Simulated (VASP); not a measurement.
# Hf3Ge (I4/mmm) in VASP: notebook

Runs on Hf3Ge. Level: PBEsol. Tasks: relaxation of cell and atoms.

All numbers are computed with VASP 6.6.1; they aren't measurements. Logs are shortened: lines on timing, memory, paths and dates and some standing lists are left out, and cuts for length are marked.

## Step 1: The cell of the first run

Symmetry: I4/mmm, No. 139, tetragonal system. The conventional cell has a = 4.188 Å, b = 4.188 Å, c = 9.276 Å, α = 90.00°, β = 90.00°, γ = 90.00°. Hf (site symmetry 4/mmm) has 4 Ge at 2.96 Å and 8 Hf at 3.12 Å within 3.9 Å. Hf (site symmetry -4m2) has 8 Hf at 2.96 to 3.12 Å and 4 Ge at 3.12 Å within 3.9 Å. Ge (site symmetry 4/mmm) has 12 Hf at 2.96 to 3.12 Å within 3.9 Å.

## Step 2: Relaxation of cell and atoms, PBEsol, target pressure 10 GPa, at which the enthalpy is minimised

INCAR reads:

```
SYSTEM = Hf3Ge
  ALGO = Normal
  EDIFF = 1E-7
  EDIFFG = -0.02
  ENCUT = 500
  GGA = PS
  GGA_COMPAT = .FALSE.
  IBRION = 2
  ISIF = 3
  ISMEAR = -1
  LASPH = .TRUE.
  LCHARG = .FALSE.
  LREAL = .FALSE.
  LWAVE = .FALSE.
  NELM = 120
  NELMIN = 4
  NSW = 80
  PREC = Accurate
  PSTRESS = 100.0
  SIGMA = 0.05
```

KPOINTS reads:

```
k-points
0
G
  9 9 9
  0 0 0
```

POSCAR reads:

```
Hf3Ge
1.0
   -2.0939740000      2.0939740000      4.6380700000
    2.0939740000     -2.0939740000      4.6380700000
    2.0939740000      2.0939740000     -4.6380700000
Hf Ge
3 1
Direct
    0.5000000000      0.5000000000      0.0000000000
    0.2500000000      0.7500000000      0.5000000000
    0.7500000000      0.2500000000      0.5000000000
    0.0000000000      0.0000000000      0.0000000000
```

Potentials or basis: VASP PAW PBE potentials, release 64 (Hf_pv, Ge_d).

Run with:

```bash
> cat potpaw_PBE.64/Hf_pv/POTCAR potpaw_PBE.64/Ge_d/POTCAR > POTCAR
> mpirun -np 1 vasp_std > vasp.out
```

OUTCAR:

```text
SYSTEM = Hf3Ge
   EDIFF = 1E-7
   EDIFFG = -0.02
   ENCUT = 500
   GGA = PS
   IBRION = 2
   ISIF = 3
   ISMEAR = -1
   LASPH = .TRUE.
   LREAL = .FALSE.
   NELM = 120
   NELMIN = 4
   NSW = 80
   PREC = Accurate
   PSTRESS = 100.0

 ion  position               nearest neighbor table
   1  0.500  0.500  0.000-   4 2.96   4 2.96   4 2.96   4 2.96   3 3.12   2 3.12   3 3.12   2 3.12
                             2 3.12   2 3.12   3 3.12   3 3.12
   2  0.250  0.750  0.500-   3 2.96   3 2.96   3 2.96   3 2.96   4 3.12   1 3.12   4 3.12   1 3.12
                             4 3.12   4 3.12   1 3.12   1 3.12
   3  0.750  0.250  0.500-   2 2.96   2 2.96   2 2.96   2 2.96   4 3.12   1 3.12   4 3.12   1 3.12
                             1 3.12   1 3.12   4 3.12   4 3.12
   4  0.000  0.000  0.000-   1 2.96   1 2.96   1 2.96   1 2.96   3 3.12   2 3.12   3 3.12   2 3.12
                             3 3.12   3 3.12   2 3.12   2 3.12

  LATTYP: Found a body centered tetragonal cell.
 ALAT       =     4.1879480000
 C/A-ratio  =     2.2149606442

  Lattice vectors:

 A1 = (  -2.0939740000,   2.0939740000,   4.6380700000)
 A2 = (   2.0939740000,  -2.0939740000,   4.6380700000)
 A3 = (   2.0939740000,   2.0939740000,  -4.6380700000)

Analysis of symmetry for initial positions (statically):
=====================================================================
 Subroutine PRICEL returns:
 Original cell was already a primitive cell.

 Routine SETGRP: Setting up the symmetry group for a
 body centered tetragonal supercell.

 Subroutine GETGRP returns: Found 16 space group operations
 (whereof 16 operations were pure point group operations)
 out of a pool of 16 trial point group operations.

The static configuration has the point symmetry D_4h.

Analysis of symmetry for dynamics (positions and initial velocities):
=====================================================================
 Subroutine PRICEL returns:
 Original cell was already a primitive cell.

 Routine SETGRP: Setting up the symmetry group for a
 body centered tetragonal supercell.

 Subroutine GETGRP returns: Found 16 space group operations
 (whereof 16 operations were pure point group operations)
 out of a pool of 16 trial point group operations.

The dynamic configuration has the point symmetry D_4h.

 Subroutine INISYM returns: Found 16 space group operations
 (whereof 16 operations are pure point group operations),
 and found     1 'primitive' translations

----------------------------------------------------------------------------------------

                                     Primitive cell

  volume of cell :      81.3467

  direct lattice vectors                    reciprocal lattice vectors
    -2.093974000  2.093974000  4.638070000     0.000000000  0.238780424  0.107803461
     2.093974000 -2.093974000  4.638070000     0.238780424  0.000000000  0.107803461
     2.093974000  2.093974000 -4.638070000     0.238780424  0.238780424  0.000000000

  length of vectors
     5.502830867  5.502830867  5.502830867     0.261987933  0.261987933  0.337686514

  position of ions in fractional coordinates (direct lattice)
     0.500000000  0.500000000  0.000000000
     0.250000000  0.750000000  0.500000000
     0.750000000  0.250000000  0.500000000
     0.000000000  0.000000000  0.000000000

  ion indices of the primitive-cell ions
   primitive index   ion index
                 1           1
                 2           2
                 3           3
                 4           4

----------------------------------------------------------------------------------------

 KPOINTS: k-points

Automatic generation of k-mesh.
 Grid dimensions read from file:
 generate k-points for:    9    9    9

 Generating k-lattice:

  Cartesian coordinates                     Fractional coordinates (reciprocal lattice)
     0.000000000  0.026531158  0.011978162     0.111111111 -0.000000000  0.000000000
     0.026531158  0.000000000  0.011978162    -0.000000000  0.111111111  0.000000000
     0.026531158  0.026531158  0.000000000     0.000000000  0.000000000  0.111111111

  Length of vectors
     0.029109770  0.029109770  0.037520724

  Shift w.r.t. Gamma in fractional coordinates (k-lattice)
     0.000000000  0.000000000  0.000000000

 Subroutine IBZKPT returns following result:
 ===========================================

 Found     75 irreducible k-points:

 Following reciprocal coordinates:
            Coordinates               Weight
  0.000000  0.000000  0.000000      1.000000
  0.111111  0.000000 -0.000000      8.000000
  0.222222 -0.000000  0.000000      8.000000
  0.333333 -0.000000  0.000000      8.000000
  0.444444 -0.000000  0.000000      8.000000
  0.111111  0.111111 -0.000000      8.000000
[... 16 lines left out ...]
 -0.333333  0.333333  0.000000      4.000000
  0.444444  0.444444  0.000000      8.000000
 [... further k-points ...]
   k-points           NKPTS =     75   k-points in BZ     NKDIM =     75   number of bands    NBANDS=     26
   number of dos      NEDOS =    301   number of ions     NIONS =      4
   total plane-waves  NPLWV =  64000
   dimension x,y,z NGX =    40 NGY =   40 NGZ =   40
   dimension x,y,z NGXF=    80 NGYF=   80 NGZF=   80
   ions per type =               3   1
   NGX,Y,Z   is equivalent  to a cutoff of  12.08, 12.08, 12.08 a.u.
   NGXF,Y,Z  is equivalent  to a cutoff of  24.17, 24.17, 24.17 a.u.
 SYSTEM =  Hf3Ge
   PREC   = accura    normal or accurate (medium, high low for compatibility)
   ISTART =      0    job   : 0-new  1-cont  2-samecut
   ICHARG =      2    charge: 1-file 2-atom 10-const
   ISPIN  =      1    spin polarized calculation?
   LNONCOLLINEAR =      F non collinear calculations
   LSORBIT =      F    spin-orbit coupling
   LASPH  =      T    aspherical Exc in radial PAW
   ENCUT  =  500.0 eV  36.75 Ry    6.06 a.u.  10.03 10.03 10.03*2*pi/ulx,y,z
   NELM   =    120;   NELMIN=  4; NELMDL= -5     # of ELM steps
   EDIFF  = 0.1E-06   stopping-criterion for ELM
   LREAL  =      F    real-space projection
   EDIFFG = -.2E-01   stopping-criterion for IOM
   NSW    =     80    number of steps for IOM
   IBRION =      2    ionic relax: 0-MD 1-quasi-New 2-CG
   NFREE  =      1    steps in history (QN), initial steepest desc. (CG)
   ISIF   =      3    stress and relaxation
   ISYM   =      2    0-nonsym 1-usesym 2-fastsym
   POTIM  = 0.5000    time-step for ionic-motion
   TEBEG  =    0.0;   TEEND  =   0.0 temperature during run
   PSTRESS=  100.0 pullay stress
   NELECT =      44.0000    total number of electrons
   NUPDOWN=      -1.0000    fix difference up-down
   EMIN   =  10.00;   EMAX   =-10.00  energy-range for DOS
   EFERMI =   0.00;   METHOD = LEGACY
   ISMEAR =    -1;   SIGMA  =   0.05  broadening in eV -4-tet -1-fermi 0-gaus
   EFERMI_NEDOS =   21; number of points for ismear=-14 and -15
   IALGO  =     38    algorithm
   IMIX   =      4    mixing-type and parameters
     AMIX     =   0.40;   BMIX     =  1.00
     AMIX_MAG =   1.60;   BMIX_MAG =  1.00
  volume/ion in A,a.u.               =      20.34       137.24
  Fermi-wavevector in a.u.,A,eV,Ry     =   1.333867  2.520643 24.207491  1.779200
  Thomas-Fermi vector in A             =   2.462692
   LORBIT       =      0    0 simple, 1 ext, 2 COOP (PROOUT), +10 PAW based schemes
   GGA     = PS    functional components
   LHFCALC =     F    Hartree Fock is set to
   AEXX    =    0.0000 exact exchange contribution
   IVDW    =     0    specifies the selected vdW correction
   LEPSILON=     F    determine dielectric tensor
   LRPA    =     F    only Hartree local field effects (RPA)
 conjugate gradient relaxation of ions
 non-spin polarized calculation
  energy-cutoff  :      500.00
  volume of cell :       81.35
 maximum number of plane-waves:      2097
   NGX = 21   NGY = 21   NGZ = 21

--------------------------------------- Ionic step        1  -------------------------------------------

 number of electron      43.9999995 magnetization

 Free energy of the ion-electron system (eV)
  ---------------------------------------------------
  ext. energy  EPLUGINS =         0.00000000
  ---------------------------------------------------
  free energy    TOTEN  =       -37.60182094 eV

  energy without entropy =      -37.58166779  energy(sigma->0) =      -37.59174436

------------------------ aborting loop because EDIFF is reached ----------------------------------------

  FORCE on cell =-STRESS in cart. coord.  units (eV):
  Direction    XX          YY          ZZ          XY          YZ          ZX
  --------------------------------------------------------------------------------------
  -------------------------------------------------------------------------------------
  Total       -2.6066274     -2.6066274     -2.4348239      0.0000000      0.0000000      0.0000000
  in kB      -51.3392691    -51.3392691    -47.9554848      0.0000000      0.0000000      0.0000000
  external PRESSURE =    -150.2113410 kB  Pullay stress =     100.0000000 kB

 VOLUME and BASIS-vectors are now :
 -----------------------------------------------------------------------------
  energy-cutoff  :      500.00
  volume of cell :       81.35
      direct lattice vectors                 reciprocal lattice vectors
    -2.093974000  2.093974000  4.638070000     0.000000000  0.238780424  0.107803461
     2.093974000 -2.093974000  4.638070000     0.238780424  0.000000000  0.107803461
     2.093974000  2.093974000 -4.638070000     0.238780424  0.238780424  0.000000000
[... 250 lines left out ...]
  FREE ENERGIE OF THE ION-ELECTRON SYSTEM (eV)
  ---------------------------------------------------
  free  energy   TOTEN  =       -37.5046519491 eV

  energy  without entropy=      -37.4825161608  energy(sigma->0) =      -37.49358405

  enthalpy is  TOTEN    =       -32.9759149681 eV   P V=        4.5287369810

--------------------------------------- Ionic step        8  -------------------------------------------

 number of electron      43.9999995 magnetization

 Free energy of the ion-electron system (eV)
  ---------------------------------------------------
  ext. energy  EPLUGINS =         0.00000000
  ---------------------------------------------------
  free energy    TOTEN  =       -37.50133554 eV

  energy without entropy =      -37.47904663  energy(sigma->0) =      -37.49019108

 E-fermi :   6.5602     XC(G=0): -12.2210

 val. band max:        6.5532567938   @ k =  -0.2222   0.4444   0.2222
 cond. band min:       6.5787723428   @ k =  -0.3333  -0.4444   0.3333
 fundamental gap:      0.0255155490
 Fermi energy:         6.5601685827

 k-point     1 :       0.0000    0.0000    0.0000
  band No.  band energies     occupation
      1     -24.2400      2.00000
      2     -24.0525      2.00000
      3     -24.0525      2.00000
      4     -23.9312      2.00000
      5     -23.9312      2.00000
      6     -23.5763      2.00000
[... 18 lines left out ...]
     25       7.1668      0.00001
     26       8.9550      0.00000
[... 644 lines left out ...]
      4     -23.9667      2.00000
      5     -23.6808      2.00000
      6     -23.4393      2.00000
[... 18 lines left out ...]
     25       8.2145      0.00000
     26       8.7367      0.00000

 [... further k-points ...]

------------------------ aborting loop because EDIFF is reached ----------------------------------------

  FORCE on cell =-STRESS in cart. coord.  units (eV):
  Direction    XX          YY          ZZ          XY          YZ          ZX
  --------------------------------------------------------------------------------------
  -------------------------------------------------------------------------------------
  Total        4.5238264      4.5238264      4.5279824      0.0000000      0.0000000      0.0000000
  in kB       99.9663268     99.9663268    100.0581655      0.0000000      0.0000000      0.0000000
  external PRESSURE =      -0.0030603 kB  Pullay stress =     100.0000000 kB

 VOLUME and BASIS-vectors are now :
 -----------------------------------------------------------------------------
  energy-cutoff  :      500.00
  volume of cell :       72.50
      direct lattice vectors                 reciprocal lattice vectors
    -2.016593186  2.016593186  4.457241800     0.000000000  0.247942919  0.112176997
     2.016593186 -2.016593186  4.457241800     0.247942919  0.000000000  0.112176997
     2.016593186  2.016593186 -4.457241800     0.247942919  0.247942919  0.000000000

 POSITION                                       TOTAL-FORCE (eV/Angst)
 -----------------------------------------------------------------------------------
      0.00000      0.00000      4.45724        -0.000000     -0.000000      0.000000
      2.01659      0.00000      2.22862        -0.000000      0.000000     -0.000000
      0.00000      2.01659      2.22862         0.000000     -0.000000      0.000000
      2.01659     -2.01659      4.45724        -0.000000     -0.000000      0.000000
 -----------------------------------------------------------------------------------
    total drift:                               -0.000000     -0.000000      0.000000

  FREE ENERGIE OF THE ION-ELECTRON SYSTEM (eV)
  ---------------------------------------------------
  free  energy   TOTEN  =       -37.5013355388 eV

  energy  without entropy=      -37.4790466270  energy(sigma->0) =      -37.49019108

  enthalpy is  TOTEN    =       -32.9759853286 eV   P V=        4.5253502102

 reached required accuracy - stopping structural energy minimisation
```

Wall time 23 min (1 thread of Oxide Virtual Turin-like, shared host); peak memory 0.3 GiB.

Results:

* Free energy: -37.5013 eV
* Relaxed volume: 18.13 Å³/atom
* Relaxed cell: a = 5.292 Å, b = 5.292 Å, c = 5.292 Å, α = 135.20°, β = 135.20°, γ = 65.22°
* Space group after relaxing (to 0.1 Å): I4/mmm (No. 139)
* Energy change on relaxing (the run minimises the enthalpy): +25.1 meV/atom
* Ionic steps: 8
* Pressure after relaxing: 10.0 GPa
* Band gap on the k mesh: zero (bands 22 and 23 overlap by 1.08 eV)

The path:
```
step  energy change (eV)  largest force (eV/Å)  pressure (GPa)  volume (Å³)
   1              0.0000                0.0000           -5.02        81.35
   2              2.0251                0.0000           47.80        60.90
   3              0.0762                0.0000            9.14        72.91
   4              0.0961                0.0000            9.85        72.58
   5              0.1066                0.0000           10.23        72.41
   6              0.0917                0.0000            9.69        72.65
   7              0.0972                0.0000            9.89        72.56
   8              0.1005                0.0000           10.00        72.50
```

Final structure:
```cif
data_structure
_symmetry_space_group_name_H-M 'P 1'
_symmetry_Int_Tables_number 1
_cell_length_a 5.2915
_cell_length_b 5.2915
_cell_length_c 5.2915
_cell_angle_alpha 135.197
_cell_angle_beta 135.197
_cell_angle_gamma 65.225
_cell_volume 72.50
loop_
_atom_site_label
_atom_site_type_symbol
_atom_site_fract_x
_atom_site_fract_y
_atom_site_fract_z
_atom_site_occupancy
Hf1 Hf 0.50000 0.50000 0.00000 1
Hf2 Hf 0.25000 0.75000 0.50000 1
Hf3 Hf 0.75000 0.25000 0.50000 1
Ge1 Ge 0.00000 0.00000 0.00000 1
```

Caveat: the cell is relaxed towards a set pressure, so the run minimises the enthalpy, not the energy; the PAW data sets were made with another functional, which shifts forces and pressure a little; spin-orbit coupling is left out, which moves the levels of the heavy elements.

## Step 3: Relaxation of cell and atoms, PBEsol, target pressure 20 GPa, at which the enthalpy is minimised

INCAR reads:

```
PREC = Accurate
ENCUT = 500
EDIFF = 1E-7
ISMEAR = -1
SIGMA = 0.05
LREAL = F
LASPH = T
NELM = 120
ALGO = Normal
ISIF = 3
LWAVE = F
LCHARG = F
GGA = PS
IBRION = 2
NSW = 80
EDIFFG = -0.02
PSTRESS = 200.0
GGA_COMPAT = F
NELMIN = 4
```

KPOINTS reads:

```
regular mesh
0
Gamma
  9 9 9
```

POSCAR is that of step 2.

Potentials or basis: VASP PAW PBE potentials, release 64 (Hf_pv, Ge_d).

Run with:

```bash
> cat potpaw_PBE.64/Hf_pv/POTCAR potpaw_PBE.64/Ge_d/POTCAR > POTCAR
> mpirun -np 1 vasp_std > vasp.out
```

Wall time 19 min (1 thread of Oxide Virtual Turin-like, shared host); peak memory 0.31 GiB.

Results (log left out):

| Property | Result |
| --- | --- |
| Free energy | -37.1296 eV |
| Relaxed volume | 17.12 Å³/atom |
| Relaxed cell | a = 5.183 Å, b = 5.183 Å, c = 5.183 Å, α = 135.05°, β = 135.05°, γ = 65.46° |
| Space group after relaxing (to 0.1 Å) | I4/mmm (No. 139) |
| Energy change on relaxing (the run minimises the enthalpy) | +118.1 meV/atom |
| Ionic steps | 7 |
| Pressure after relaxing | 20.0 GPa |
| Band gap on the k mesh | zero (bands 22 and 23 overlap by 1.11 eV) |

The path:
```tsv
step	energy change (eV)	largest force (eV/Å)	pressure (GPa)	volume (Å³)
1	0.0000	0.0000	-5.02	81.35
2	8.0441	0.0000	131.38	49.39
3	0.3275	0.0000	16.59	69.75
4	0.4320	0.0000	19.11	68.82
5	0.4711	0.0000	20.02	68.50
6	0.4716	0.0000	20.01	68.49
7	0.4722	0.0000	20.00	68.48
```

Final structure:
```xyz
4
Lattice="-1.9815 1.9815 4.3601 1.9815 -1.9815 4.3601 1.9815 1.9815 -4.3601" Properties=species:S:1:pos:R:3 pbc="T T T"
Hf    0.0000    0.0000    4.3601
Hf    1.9815    0.0000    2.1800
Hf    0.0000    1.9815    2.1800
Ge    0.0000    0.0000    0.0000
```

Levels at points of the mesh, in eV from the Fermi level:
```
           k point  band 19  band 20  band 21  band 22  band 23  band 24  band 25  band 26
(0.00, 0.00, 0.00)    -2.65    -2.13    -1.21    -0.06     0.53     0.53     0.80     2.50
```

Caveat: the cell is relaxed towards a set pressure, so the run minimises the enthalpy, not the energy; the volume moved by over 15 % at a fixed basis, so the end points are rough; the PAW data sets were made with another functional, which shifts forces and pressure a little; spin-orbit coupling is left out, which moves the levels of the heavy elements.

The gap in the log of VASP goes by the Fermi energy; the results here count the filled bands.